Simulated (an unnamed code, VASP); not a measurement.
# WC (Qusongite) in two plane-wave programs, part 2 of 2

Aim: how closely do two programs agree when they are given the same cell, functional and k mesh? The cell is taken from a series of runs on this material, whose earlier steps may have relaxed, scaled, displaced or heated it; both programs get it as it stands.

VASP 6.6.1 and the unnamed code.

So far: The structure; VASP: zone-centre phonons, PBEsol.

## 3. The unnamed code: zone-centre phonons, PBEsol

Level of this step: the unnamed code beside VASP: Kohn-Sham DFT, plane waves, PBEsol (unnamed code).

The unnamed code runs on its PAW soft_1 files.

The same cell, functional, mesh and smearing now go to the unnamed code, which takes its cutoff from its data sets.

File input.yaml:

```yaml
crystal:
  lattice:
    - [2.9504702624, 0.0, 0.0]
    - [-1.4752351312, 2.5551822003, 0.0]
    - [0.0, 0.0, 2.8660008589]
  atoms:
    - { symbol: W, position: [0.0, 0.0, 0.0] }
    - { symbol: C, position: [0.6666666667, 0.3333333333, 0.5] }
kpoints:
  mp_grid: { grid: [18, 18, 16] }
hamiltonian:
  xc: pbesol
  pseudopotentials: { kind: paw, paw: { folder: soft_1 }, xc_functional: pbe }
scf:
  occupations: { method: methfessel_paxton, width: 0.2 }
  lower_state_search: "off"
output:
  eigenvalues: true
phonons:
  method: dfpt
  qmesh: [3, 3, 4]
  temperatures: { t_max: 1000, t_step: 50 }
  qpath:
    path:
      - [[0.0, 0.0, 0.0], [0.5, 0.0, 0.0], [0.33333333, 0.33333333, 0.0], [0.0, 0.0, 0.0], [0.0, 0.0, 0.5], [0.5, 0.0, 0.5], [0.33333333, 0.33333333, 0.5], [0.0, 0.0, 0.5]]
      - [[0.5, 0.0, 0.5], [0.5, 0.0, 0.0]]
      - [[0.33333333, 0.33333333, 0.0], [0.33333333, 0.33333333, 0.5]]
    npoints: 10
```

Started as:

```sh
$ dft run input.yaml --threads 18 --pin off --max-ram 92160MiB --backend cuda --events-out ev --progress --plain --runs-dir out --max-vram 78GiB
```

Numbers of over 12 decimals in the logs are rounded to 6 here.

Output:

```text
Warning: phonons: the dynamical matrix that this run interpolates holds no multipole term above the dipole-dipole one, and a site of this crystal is no centre of inversion, so its interpolated transverse optical and acoustic branches and sound speeds can stay off near Gamma, and the density of states and the thermodynamics with them. What a run solves at a wave vector of phonons.qpoints, Gamma apart, where the deck admits one, is free of this, and under fd what a larger phonons.supercell samples
Engine: dft, aarch64-unknown-linux-gnu
Pseudopotentials: kind: paw
Pseudopotential: W, paw, valence charge 14, recommended cutoff 420 eV (normal), soft_1/W.paw
Pseudopotential: C, paw, valence charge 4, recommended cutoff 420 eV (normal), soft_1/C.paw
Functional definition: PBEsol
  exchange = pbesol_x
  correlation = pbesol_c
[...]
Crystal: 2 atoms, lattice volume = 21.607 Å³
Basis set: ecut = 420 eV, 405 PW (Γ), exchange–correlation on 40×40×40 points (8 copies of the dense FFT grid, shifted against one another)
Bands: 13, of which v1, the nominal top of the filled ones, is band 9 counted from 1 (8 counted from 0)
Symmetry: 12 space group operations
k-points: 333 of 5184 (time reversal used)
Non-local potential: W, projectors of the file, l = 0: 3, l = 1: 2, l = 2: 2, l = 3: 1
Non-local potential: C, projectors of the file, l = 0: 2, l = 1: 2, l = 2: 1
PAW form: soft (Blöchl's): semilocal exchange-correlation on the pseudo side does not see the compensation charge
PAW frozen core: W, regenerated for the run's functional, and the local potential with it (the file was generated under x = pbe(κ = 0.804, μ = 0.219515), c = pbe(β = 0.066725))
PAW frozen core: C, regenerated for the run's functional, and the local potential with it (the file was generated under x = pbe(κ = 0.804, μ = 0.219515), c = pbe(β = 0.066725))
PAW one-centre angular grid: W, 590 points (default); XC on 64 Gauss nodes
PAW one-centre angular grid: C, 110 points (default); XC on 64 Gauss nodes
Initial density: superposition of atomic densities (chi_scale 0.1, normalization cell, long waves kept (reshape's long-wave potential 0.00 eV rms))
Initial wavefunctions: pseudopotential atomic-orbital guess
[...]
Functional: x = pbesol(κ = 0.804, μ = 0.123457), c = pbesol(β = 0.046)
SCF iter   1: F=—  HF=-10505.862715 eV  |F-HF|=—  |Δ(HF+E_count)|=         —  Δρ=1.25e-1  dr2=4.72e0  ethr=3.10e-3  ⟨swp⟩=5.0  Hψ=22474  notcnv=0
preconditioner: auto → none  [metal: Δε(μ)=0.089 eV  Ē_g=10.416 eV  σ=0.200 eV  W_gap=0.35  n_scr=8 (ndim 8)  ℏωp=25.3 eV  f_vac=0.000  D(μ)=0.16/eV (n_scr^D=0)  sad-step TF]
SCF iter   2: F=—  HF=-10505.301551 eV  |F-HF|=—  |Δ(HF+E_count)|=   5.61e-1  S|Δr|=    0.00e0  Δρ=8.91e-2  dr2=2.47e0  ethr=3.10e-3  ⟨swp⟩=2.0  Hψ=8287  notcnv=0
[...]
SCF iter   9: F=-10504.686514 eV  HF=-10504.686514 eV  |F-HF|=3.64e-12  |Δ(HF+E_count)|=  1.46e-11  S|Δr|=    0.00e0  Δρ=1.10e-7  dr2=3.27e-12  ethr=1.00e-12  ⟨swp⟩=5.7  Hψ=16875  notcnv=0
SCF 1 converged in 9 iterations: F = -10504.686514 eV  dr2 = 3.27e-12
  greatest PAW one-centre occupation: 0.999 electrons in one spin orbital (limit 2), on the W atom at site 0 (counted from 0), in its partial waves of l = 0
[...]
iter 1 solved again at ethr=7.48e-10 eV; its pass at ethr=3.10e-3 eV (dr2=1.35e-7 eV) is discarded
SCF iter   1: F=—  HF=-10504.686514 eV  |F-HF|=—  |Δ(HF+E_count)|=         —  Δρ=1.29e-7  dr2=4.17e-12  ethr=7.48e-10  ⟨swp⟩=3.4  Hψ=39596  notcnv=0
preconditioner: auto → none  [metal: Δε(μ)=0.026 eV  Ē_g=9.718 eV  σ=0.200 eV  W_gap=0.11  n_scr=8 (ndim 8)  ℏωp=25.3 eV  f_vac=0.000  D(μ)=0.34/eV (n_scr^D=0)]
SCF iter   2: F=-10504.686514 eV  HF=-10504.686514 eV  |F-HF|=3.64e-12  |Δ(HF+E_count)|=  2.09e-10  S|Δr|=    0.00e0  Δρ=5.73e-8  dr2=9.12e-13  ethr=1.00e-12  ⟨swp⟩=5.0  Hψ=15691  notcnv=0
SCF 2 converged in 2 iterations: F = -10504.686514 eV  dr2 = 9.12e-13
phonons: the bands overlap, so this run is a metal and interpolates without the dipole-dipole term. If the crystal is really an insulator or semiconductor, its LO-TO splitting is missing
[...]
NSCF: frozen V_eff on 333 k-points, pencils in batches of 32, up to order 52
[...]
NSCF: frozen V_eff on 333 k-points
[...]
DFPT response loops at q = (0, 0, 0) (fractional): preconditioner auto → Kerker (q_TF=auto, 2.646 Å⁻¹) (partly filled bands, converged f_vac=0.000); β = 1.00, the filter's whole step (`scf.mixing.beta` (0.50) is not read by the response loops under this deck's `scf.mixing.preconditioner`; to damp them name `kerker` or `kerker_dos`, under which they read `scf.mixing.beta`, and type it under 1.00, their step now; both keys bind the ground state too); Anderson in place of MSR1; while a model of the screening serves, it and β = 1 on shorter waves in the place of filter and β
[...]
NSCF: frozen V_eff on 333 k-points
[...]
DFPT response loops at q = (0, 0, 0.25) (fractional): mixed as the last ones told, above
[...]
DFPT response loops at q = (0, 0, -0.5) (fractional): mixed as the last ones told, above
[...]
DFPT response loops at q = (0, 0.333333, 0) (fractional): mixed as the last ones told, above
[...]
DFPT response loops at q = (0, 0.333333, 0.25) (fractional): mixed as the last ones told, above
[...]
DFPT response loops at q = (0, 0.333333, -0.5) (fractional): mixed as the last ones told, above
[...]
DFPT response loops at q = (0.333333, 0.333333, 0) (fractional): mixed as the last ones told, above
[...]
DFPT response loops at q = (0.333333, 0.333333, 0.25) (fractional): mixed as the last ones told, above
[...]
DFPT response loops at q = (0.333333, 0.333333, -0.5) (fractional): mixed as the last ones told, above
SCF converged after 9 iterations
Stability not checked: this state was not tested for a lower state beside it, because cold or Methfessel-Paxton smearing, or corrected tetrahedra, fill the levels in a way that the test cannot read (fill_not_monotonic; see scf.lower_state_search)
Free energy (F): -10504.686514 eV
Harris-Foulkes:  -10504.686514 eV  (|F-HF|=3.64e-12)
Internal energy: -10504.686255 eV  (E = F + TS)
E sigma→0 (E₀):  -10504.686449 eV
Entropy (-TS):   -0.000258 eV (-0.129 meV/atom)
Fermi energy:    19.355004 eV
--- Per-component energies (eV) ---
  E_band       = -79.012497
  E_kinetic    = 505.389577
  E_local      = -633.542135  (includes V_loc(G=0)·N_el)
  E_nonlocal   = -0.301415
  E_hartree    = 254.740783
  E_xc         = -312.563840
  E_vxc        = -288.894076  (∫ρ·V_xc dr)
  E_paw        = -8546.526528  (= ΣΔE_a)
  E_vpaw       = -171.146233  (= ΣTr[D̂ρ^β])
  E_aug_tail   = 0.000170  (compensation charges beyond the density's cutoff)
  E_ewald      = -1772.125826
  E_core_change = 0.242958  (= ΣΔE_core)
  E_smearing   = -0.000258  (= −TS)
  E_closure    = -0.000000  (closes the sum)
  Σ components = -10504.686514   (vs F -10504.686514, Δ=0.00e0)
--- Band table (eV; the first three rows and the last of 333) ---
  k-point 0: bands = [... 5 lower, 15.2613, 16.1574, 16.1574, 19.5121, 22.4099, 22.4099, 24.7991, 24.7991]
  k-point 1: bands = [... 5 lower, 15.2138, 16.1996, 16.1996, 19.4881, 22.0839, 22.0839, 24.9987, 24.9987]
  k-point 2: bands = [... 5 lower, 15.0215, 16.3230, 16.3230, 19.5107, 21.3892, 21.3892, 25.2907, 25.2907]
  k-point 332: bands = [... 5 lower, 12.4536, 14.1133, 17.7684, 18.7474, 23.5304, 25.3311, 26.5727, 28.0285]
--- Phonons (Γ-DFPT): 4 representative perturbations + reference (Σ response iterations 13) ---
  ASR residual: 1.014e-4 → 0.000e0 eV/Å²; symmetrization residual: 5.082e-10 eV/Å²
  ASR residual per site (eV/Å²): 1.01e-4 1.70e-5
  Γ frequencies (cm⁻¹): 0.00 0.00 0.00 527.66 569.55 569.55
--- Phonons (arbitrary-q DFPT): 9 irreducible q on the 3×3×4 mesh ---
  q = [0.0000, 0.0000, 0.0000] (star 1, of the zone-centre solve; hermiticity 7.56e-11, symmetrization 1.61e-13): -0.00 -0.00 0.00 527.66 569.55 569.55
  q = [0.0000, 0.0000, 0.2500] (star 2, 4 solved perturbations in 3488 linear systems a pass and spin channel, the states on 592 of 5184 k-point pairs; hermiticity 3.29e-11, symmetrization 1.15e-13): 116.52 116.52 194.55 533.93 533.93 648.49
  q = [0.0000, 0.0000, -0.5000] (star 1, 4 solved perturbations in 1962 linear systems a pass and spin channel, the states on 333 of 5184 k-point pairs; hermiticity 6.13e-14, symmetrization 1.16e-13): 166.93 166.93 266.69 497.73 497.73 698.76
  q = [0.0000, 0.3333, 0.0000] (star 6, 6 solved perturbations in 9234 linear systems a pass and spin channel, the states on 1539 of 5184 k-point pairs; hermiticity 5.68e-15, symmetrization 4.44e-15): 140.94 154.11 220.21 561.41 574.36 641.77
  q = [0.0000, 0.3333, 0.2500] (star 12, 6 solved perturbations in 16416 linear systems a pass and spin channel, the states on 2736 of 5184 k-point pairs; hermiticity 8.92e-15, symmetrization 4.98e-15): 168.68 193.91 223.79 562.01 586.21 646.55
  q = [0.0000, 0.3333, -0.5000] (star 6, 6 solved perturbations in 9234 linear systems a pass and spin channel, the states on 1539 of 5184 k-point pairs; hermiticity 7.19e-15, symmetrization 5.06e-15): 192.00 205.39 242.24 567.60 598.58 656.06
  q = [0.3333, 0.3333, 0.0000] (star 2, 4 solved perturbations in 3402 linear systems a pass and spin channel, the states on 576 of 5184 k-point pairs; hermiticity 2.90e-11, symmetrization 1.65e-11): 183.47 206.06 224.63 566.72 593.70 632.77
  q = [0.3333, 0.3333, 0.2500] (star 4, 4 solved perturbations in 6048 linear systems a pass and spin channel, the states on 1024 of 5184 k-point pairs; hermiticity 2.26e-11, symmetrization 6.06e-12): 201.78 212.37 214.33 601.75 608.19 608.91
  q = [0.3333, 0.3333, -0.5000] (star 2, 4 solved perturbations in 3402 linear systems a pass and spin channel, the states on 576 of 5184 k-point pairs; hermiticity 3.09e-11, symmetrization 1.69e-11): 198.96 205.12 232.80 610.33 612.89 638.59
  sum rule: each row above includes the acoustic sum rule's correction from the zone centre's row sums; it moved no ω² by more than (0.62 cm⁻¹)²
  mesh force constants: q→R imaginary residual 0.00e0; ASR residual 1.014e-4 → 0.000e0 eV/Å²; symmetrization residual 1.776e-14 eV/Å²
  interpolated dispersion: 93 rows × 6 modes
  density of states and harmonic sums: on the 24×24×24 q-mesh, interpolated from the force constants of a 3×3×4 supercell (no non-analytic term)
  largest difference from the sums on the solved wave vectors: F 1.68e-2 eV, S 2.39e-5 and C_V 7.16e-6 eV/K
  zero-point energy: 0.146591 eV/cell   skipped modes (ω ≤ 0): 3   left out of the sums: 3.62e-5 of the cell's modes: C_V's classical limit lies that fraction below 3 k_B per atom; for a crystal, a wire or a layer, F and S can be off by more, and a phonons.interpolated_qmesh denser along its periods is the remedy for the sampling
```

It took 11 s on 1 × NVIDIA GB200 (shared by up to 2 runs) with 18 threads of Arm Neoverse V2, shared host; peak memory 1.8 GiB.

The column dr2 measures how far the density is from self-consistency, as an energy; F and HF (Harris–Foulkes) agree once it is small.

## 4. Side by side

Known differences besides the potentials themselves: VASP's run holds the zone centre alone; the data sets hold 18 valence electrons in the unnamed code (on its PAW soft_1 files) and 10 in VASP; the cutoff is 420 eV in the unnamed code and 600 eV in VASP; the unnamed code makes its cores anew for this functional, VASP keeps those of its PBE data sets. Total energies have different zeros and are not compared.

Both answers:

```csv
quantity,unnamed code,VASP,difference
optical mode 1 (cm⁻¹),527.7,530.9,-0.62 %
optical mode 2 to 3 (cm⁻¹),569.5,575.1,-0.96 %
```

Modes are paired by rising frequency, not by their patterns, so a pair may set unlike modes beside each other; they are those without the splitting of longitudinal modes.

## 5. Results

| Quantity | Value |
| --- | --- |
| r.m.s. difference of the optical zone-centre modes, each program's sorted by frequency (zone-centre phonons, PBEsol) | 4.9 cm⁻¹ |
| difference in optical mode 2 to 3 (zone-centre phonons, PBEsol) | -1.0 % |

**Reading.** The r.m.s. difference of the optical zone-centre modes, each program's sorted by frequency is 4.9 cm⁻¹ (zone-centre phonons, PBEsol). The data sets hold unlike numbers of valence electrons (18 in the unnamed code and 10 in VASP), so part of the differences may come from the potentials. Among the rows given in per cent, the largest difference of the zone-centre phonons, PBEsol pair is in optical mode 2 to 3, -1.0 %. Such differences can come from data sets, numerical settings and the points named under the comparisons, not from the functional's error against experiment.

[Lines on the potential files, build, host, timing and source positions are cut from VASP's logs without a mark.]

[Logs are printed without paths, hosts, clocks, repeated set-up lines and the standing remarks that a program may print on its own settings, such as how far it seeks lower states.]

[Hosts, paths, dates, database ids (printed as entryN), source tags and the programs' standing remarks are cut or masked in the printed files.]

[VASP runs that did not converge can be left out without a line of their own.]
